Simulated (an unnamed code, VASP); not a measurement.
**Cross-check of VS between VASP and the unnamed code**

Wanted: the spread between two codes on one cell, functional and k mesh.

Method: plane waves, with VASP 6.6.1 beside it; single point at PBEsol, in the unnamed code.

## Step 1: The structure

The structure is hexagonal, space group P6_3/mmc (No. 194). Conventional cell: a = 3.360 Å, b = 3.360 Å, c = 5.813 Å, α = 90.00°, β = 90.00°, γ = 120.00°. Nearest to V lie 6 S at 2.42 Å. Nearest to S lie 6 V at 2.42 Å. Farther neighbours and most contacts between anions are not listed.

## Step 2: VASP: single point, PBEsol

A single point gives forces, pressure and levels at one fixed geometry, so differences don't come from the geometry; what else differs is listed under the comparison.

Lines of VASP's logs that name or quote its potential files are left out.

INCAR reads:

```
SYSTEM = VS
PREC = Accurate
ENCUT = 400
EDIFF = 1E-05
NELM = 100
ISMEAR = 0
SIGMA = 0.05
LREAL = .FALSE.
ALGO = Normal
GGA = PS
NBANDS = 30
ISPIN = 2
MAGMOM = 2 2 0 0
LASPH = .TRUE.
LMAXMIX = 4
LORBIT = 11
LWAVE = .FALSE.
LCHARG = .FALSE.
KPAR = 4
```

POSCAR reads:

```
VS
1.0
    3.3600000000      0.0000000000      0.0000000000
   -1.6800000000      2.9098453567      0.0000000000
    0.0000000000      0.0000000000      5.8130000000
V S
2 2
Direct
    0.0000000000      0.0000000000      0.5000000000
    0.0000000000      0.0000000000      0.0000000000
    0.6666666667      0.3333333333      0.7500000000
    0.3333333333      0.6666666667      0.2500000000
```

KPOINTS reads:

```
Automatic mesh
0
Gamma
9 9 4
0 0 0
```

PAW data sets: V_sv and S (PBE family, release 64).

On the command line:

```
$ mpirun -np 4 vasp_std
```

Numbers of over 12 decimals in the logs are rounded to 6 here.

Output:

```text
[banner, memory and clock lines left out]
running    4 mpi-ranks, on    1 nodes
 distrk:  each k-point on    1 cores,    4 groups
 distr:  one band on    1 cores,    1 groups

 POSCAR found type information on POSCAR V S
 POSCAR found :  2 types and       4 ions
|                                                                             |
|               ----> ADVICE to this user running VASP <----                  |
|                                                                             |
|     You enforced a specific xc type in the INCAR file but a different       |
|     [... a line on the potential file left out ...]
|     I HOPE YOU KNOW WHAT YOU ARE DOING!                                     |
|                                                                             |

 LDA part: xc-table for (Slater+PW92), standard interpolation
 POSCAR, INCAR and KPOINTS ok, starting setup
 FFT: planning ... GRIDC
 FFT: planning ... GRID_SOFT
 FFT: planning ... GRID
 WAVECAR not read
 entering main loop
       N       E                     dE             d eps       ncg     rms          rms(c)
DAV:   1     0.366108838606E+03    0.36611E+03   -0.17532E+04  4464   0.111E+03
DAV:   2    -0.146453846107E+02   -0.38075E+03   -0.36763E+03  4488   0.378E+02
DAV:   3    -0.341587234847E+02   -0.19513E+02   -0.19128E+02  5162   0.883E+01
DAV:   4    -0.345006428591E+02   -0.34192E+00   -0.34110E+00  5014   0.119E+01
DAV:   5    -0.345068032033E+02   -0.61603E-02   -0.61592E-02  5226   0.153E+00    0.299E+01
DAV:   6    -0.320567591003E+02    0.24500E+01   -0.23236E+01  4992   0.383E+01    0.911E+00
DAV:   7    -0.317675095017E+02    0.28925E+00   -0.52162E+00  4656   0.200E+01    0.861E+00
DAV:   8    -0.316757166373E+02    0.91793E-01   -0.46142E-01  4884   0.513E+00    0.170E+00
DAV:   9    -0.316841712499E+02   -0.84546E-02   -0.24778E-02  5028   0.105E+00    0.674E-01
DAV:  10    -0.316850348740E+02   -0.86362E-03   -0.35083E-03  4902   0.445E-01    0.504E-01
DAV:  11    -0.316862374993E+02   -0.12026E-02   -0.17377E-03  5182   0.232E-01    0.272E-01
DAV:  12    -0.316870443272E+02   -0.80683E-03   -0.50222E-04  4854   0.123E-01    0.208E-01
DAV:  13    -0.316876111690E+02   -0.56684E-03   -0.18392E-04  4632   0.725E-02    0.210E-01
DAV:  14    -0.316899380056E+02   -0.23268E-02   -0.44048E-03  4896   0.375E-01    0.171E-01
DAV:  15    -0.316892714589E+02    0.66655E-03   -0.99745E-04  4700   0.209E-01    0.163E-01
DAV:  16    -0.316897686464E+02   -0.49719E-03   -0.18034E-04  4586   0.896E-02    0.132E-01
DAV:  17    -0.316904856825E+02   -0.71704E-03   -0.17745E-03  5154   0.244E-01    0.547E-02
DAV:  18    -0.316905728699E+02   -0.87187E-04   -0.32012E-04  4578   0.897E-02    0.345E-02
DAV:  19    -0.316905807445E+02   -0.78746E-05   -0.18733E-05  3204   0.284E-02
   1 F= -.31690581E+02 E0= -.31687685E+02  d E =-.579168E-02  mag=     0.0024
```

OUTCAR, selected parts (step 2):

```text
ion  position               nearest neighbor table
   1  0.000  0.000  0.500-   3 2.42   4 2.42   4 2.42   3 2.42   3 2.42   4 2.42   2 2.91   2 2.91

  LATTYP: Found a hexagonal cell.
 ALAT       =     3.3600000000
 C/A-ratio  =     1.7300595238

 Subroutine GETGRP returns: Found 24 space group operations
 (whereof 12 operations were pure point group operations)

The static configuration has the point symmetry D_3d.
 The point group associated with its full space group is D_6h.

 Found     36 irreducible k-points:

   k-points           NKPTS =     36   k-points in BZ     NKDIM =     36   number of bands    NBANDS=     30

   dimension x,y,z NGX =    24 NGY =   24 NGZ =   40
   dimension x,y,z NGXF=    48 NGYF=   48 NGZF=   80

   ENCUT  =  400.0 eV  29.40 Ry    5.42 a.u.   5.48  5.48  9.48*2*pi/ulx,y,z

   NELECT =      38.0000    total number of electrons

 k-points in reciprocal lattice and weights: Automatic mesh
   0.00000000  0.00000000  0.00000000       0.003
   0.11111111  0.00000000  0.00000000       0.019
   0.22222222  0.00000000  0.00000000       0.019
   0.33333333  0.00000000  0.00000000       0.019
   0.44444444  0.00000000  0.00000000       0.019
   0.11111111  0.11111111  0.00000000       0.019
   0.22222222  0.11111111  0.00000000       0.037
   0.33333333  0.11111111  0.00000000       0.037
   0.44444444  0.11111111  0.00000000       0.019
[...]
0.33333333  0.22222222  0.50000000       0.037
   0.33333333  0.33333333  0.50000000       0.006

 average (electrostatic) potential at core
       1 -70.7020       2 -70.7020       3 -83.1171       4 -83.1171

 E-fermi :   9.9604

 spin component 1
 k-point     1 :       0.0000    0.0000    0.0000
  band No.  band energies     occupation
    ...
     17       7.9505      1.00000
     18       8.9063      1.00000
     19       8.9063      1.00000
     20       8.9291      1.00000
     21       8.9291      1.00000
     22      10.6370      0.00000
     23      10.6370      0.00000
     24      11.8475      0.00000
     25      13.5330      0.00000
     26      13.5330      0.00000
    ...

 k-point     2 :       0.1111    0.0000    0.0000
  band No.  band energies     occupation
    ...
     17       7.7320      1.00000
     18       9.0672      1.00000
     19       9.3067      1.00000
     20       9.5200      1.00000
     21       9.5503      1.00000
     22      10.6110      0.00000
     23      10.7361      0.00000
     24      11.8331      0.00000
     25      12.8499      0.00000
     26      13.2883      0.00000
    ...

 k-point     3 :       0.2222    0.0000    0.0000
  band No.  band energies     occupation
    ...
     16       6.6956      1.00000
     17       7.7135      1.00000
     18       9.4370      1.00000
     19       9.7741      1.00000
     20       9.7965      1.00000
     21      10.2708      0.00000
     22      10.5641      0.00000
     23      11.4499      0.00000
     24      11.8278      0.00000
     25      12.0993      0.00000
    ...

 k-point     4 :       0.3333    0.0000    0.0000
  band No.  band energies     occupation
    ...
     15       5.2162      1.00000
     16       6.3428      1.00000
     17       7.5597      1.00000
     18       9.5699      1.00000
     19       9.8515      0.99896
     20      10.3200      0.00000
     21      10.5390      0.00000
     22      10.6113      0.00000
     23      11.5482      0.00000
     24      11.7019      0.00000
    ...

 k-point     5 :       0.4444    0.0000    0.0000
  band No.  band energies     occupation
    ...
     14       4.7765      1.00000
     15       4.9545      1.00000
     16       6.2395      1.00000
     17       7.3632      1.00000
     18       9.2937      1.00000
     19      10.0243      0.03538
     20      10.5508      0.00000
     21      10.6793      0.00000
     22      10.8277      0.00000
     23      11.3714      0.00000
    ...

 k-point     6 :       0.1111    0.1111    0.0000
  band No.  band energies     occupation
    ...
     17       7.8807      1.00000
     18       9.3304      1.00000
     19       9.8122      0.99999
     20       9.8743      0.99253
     21       9.9273      0.82533
     22      10.5429      0.00000
     23      11.2374      0.00000
     24      11.7985      0.00000
     25      12.5540      0.00000
     26      12.6477      0.00000
    ...

  Total       -6.1423100     -6.1423100     -1.0983548      0.0000000     -0.0000000      0.0000000
  in kB     -173.1541086   -173.1541086    -30.9630496      0.0000000     -0.0000000      0.0000000
  external PRESSURE =    -125.7570889 kB  Pullay stress =       0.0000000 kB

  energy-cutoff  :      400.00
  volume of cell :       56.83
      direct lattice vectors                 reciprocal lattice vectors
     3.360000000  0.000000000  0.000000000     0.297619048  0.171830437  0.000000000
    -1.680000000  2.909845357  0.000000000     0.000000000  0.343660875  0.000000000
     0.000000000  0.000000000  5.813000000     0.000000000  0.000000000  0.172028213

 POSITION                                       TOTAL-FORCE (eV/Angst)
 -----------------------------------------------------------------------------------
      0.00000      0.00000      2.90650        -0.000000      0.000000      0.000000
      0.00000      0.00000      0.00000        -0.000000      0.000000      0.000000
      1.68000      0.96995      4.35975         0.000000     -0.000000      0.000000
     -0.00000      1.93990      1.45325        -0.000000      0.000000     -0.000000
 -----------------------------------------------------------------------------------
    total drift:                               -0.000000      0.000000      0.000000

  FREE ENERGIE OF THE ION-ELECTRON SYSTEM (eV)
  ---------------------------------------------------
  free  energy   TOTEN  =       -31.6905807445 eV

  energy  without entropy=      -31.6847890605  energy(sigma->0) =      -31.68768490

 total charge
# of ion       s       p       d       tot
------------------------------------------
    1        2.201   6.180   3.170  11.551
    2        2.201   6.180   3.170  11.551
    3        1.303   2.393   0.000   3.696
    4        1.303   2.393   0.000   3.696
--------------------------------------------------
tot          7.008  17.147   6.340  30.495

 magnetization (x)
# of ion       s       p       d       tot
------------------------------------------
    1       -0.000  -0.000  -0.001  -0.001
    2       -0.000  -0.000  -0.001  -0.001
    3        0.000   0.000   0.000   0.000
    4        0.000   0.000   0.000   0.000
--------------------------------------------------
tot         -0.000   0.000  -0.003  -0.003

[... 6 further parts left out ...]
```

The moments of the start collapse, so the state is non-magnetic; other starts or orders were not tried.

(Part 1 of 2 ends here.)

[Lines on the potential files, build, host, timing and source positions are cut from VASP's logs without a mark.]

[Logs are printed without paths, hosts, clocks, repeated set-up lines and the standing remarks that a program may print on its own settings, such as how far it seeks lower states.]

[Hosts, paths, dates, database ids (printed as entryN), source tags and the programs' standing remarks are cut or masked in the printed files.]
